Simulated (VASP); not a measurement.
VASP 6.6.1 run: LaAs

INCAR

```
ISYM = 0
ISMEAR = -1
LREAL = .FALSE.
LCHARG = .FALSE.
ISIF = 2
EDIFF = 1E-7
NSW = 0
GGA = PE
IBRION = -1
NELECT = 16.5
PREC = Accurate
NBANDS = 15
SIGMA = 0.02
LASPH = .TRUE.
ENCUT = 520
NELM = 120
LWAVE = .FALSE.
```

KPOINTS

```
KPOINTS created by Atomic Simulation Environment
0
Gamma
4 4 4
0 0 0
```

POSCAR

```
La As
 1.0000000000000000
     0.0000000000000000    3.1020285085000001    3.1020285085000001
     3.2782237277999999    0.0000000000000000    3.1020285085000001
     3.2782237277999999    3.1020285085000001    0.0000000000000000
 La  As
   1   1
Cartesian
  3.2782237277999995  3.1020285084999997  3.1020285084999997
  0.0000000000000000  0.0000000000000000  0.0000000000000000
```

The recommended PBE PAW datasets give the neutral cell 16 valence electrons.

Command

```
mpirun -np 1 vasp_std
```

Problem. How does this run end, and what does it give?

Solution. It converged. Results: pressure 6.7 GPa.

OSZICAR

```
N       E                     dE             d eps       ncg     rms          rms(c)
DAV:   1     0.131018785565E+03    0.13102E+03   -0.62130E+03  1080   0.137E+03
DAV:   2     0.433054937347E+01   -0.12669E+03   -0.11853E+03  1334   0.208E+02
DAV:   3    -0.891626920429E+01   -0.13247E+02   -0.12775E+02  1584   0.939E+01
DAV:   4    -0.975473939312E+01   -0.83847E+00   -0.82815E+00  1939   0.175E+01
DAV:   5    -0.978072850610E+01   -0.25989E-01   -0.25935E-01  1373   0.292E+00    0.327E+00
DAV:   6    -0.953084915891E+01    0.24988E+00   -0.82617E-01  1512   0.358E+00    0.196E+00
DAV:   7    -0.952855789850E+01    0.22913E-02   -0.17664E-01  1855   0.285E+00    0.943E-01
DAV:   8    -0.953652193558E+01   -0.79640E-02   -0.46100E-02  1640   0.187E+00    0.291E-01
DAV:   9    -0.953584587202E+01    0.67606E-03   -0.53963E-03  1966   0.749E-01    0.170E-01
DAV:  10    -0.953572128429E+01    0.12459E-03   -0.28807E-03  1887   0.474E-01    0.580E-02
DAV:  11    -0.953565257535E+01    0.68709E-04   -0.92182E-04  2000   0.208E-01    0.145E-02
DAV:  12    -0.953564426761E+01    0.83077E-05   -0.55875E-05  1690   0.390E-02    0.248E-03
DAV:  13    -0.953564451525E+01   -0.24764E-06   -0.28753E-06  1680   0.959E-03    0.134E-03
DAV:  14    -0.953564444505E+01    0.70199E-07   -0.18479E-07  1140   0.359E-03
   1 F= -.95356444E+01 E0= -.95315436E+01  d E =-.820167E-02
```

The cell is charged and sits in a uniform background.

On sound settings PBE gives a gap of -0.10 eV on its mesh and a pressure of -3.1 GPa for the intended cell.

The VASP run behind this (2 atoms in its input) needed 35 s on one MPI rank of Intel Xeon Platinum 8488C. The host was shared with other jobs.
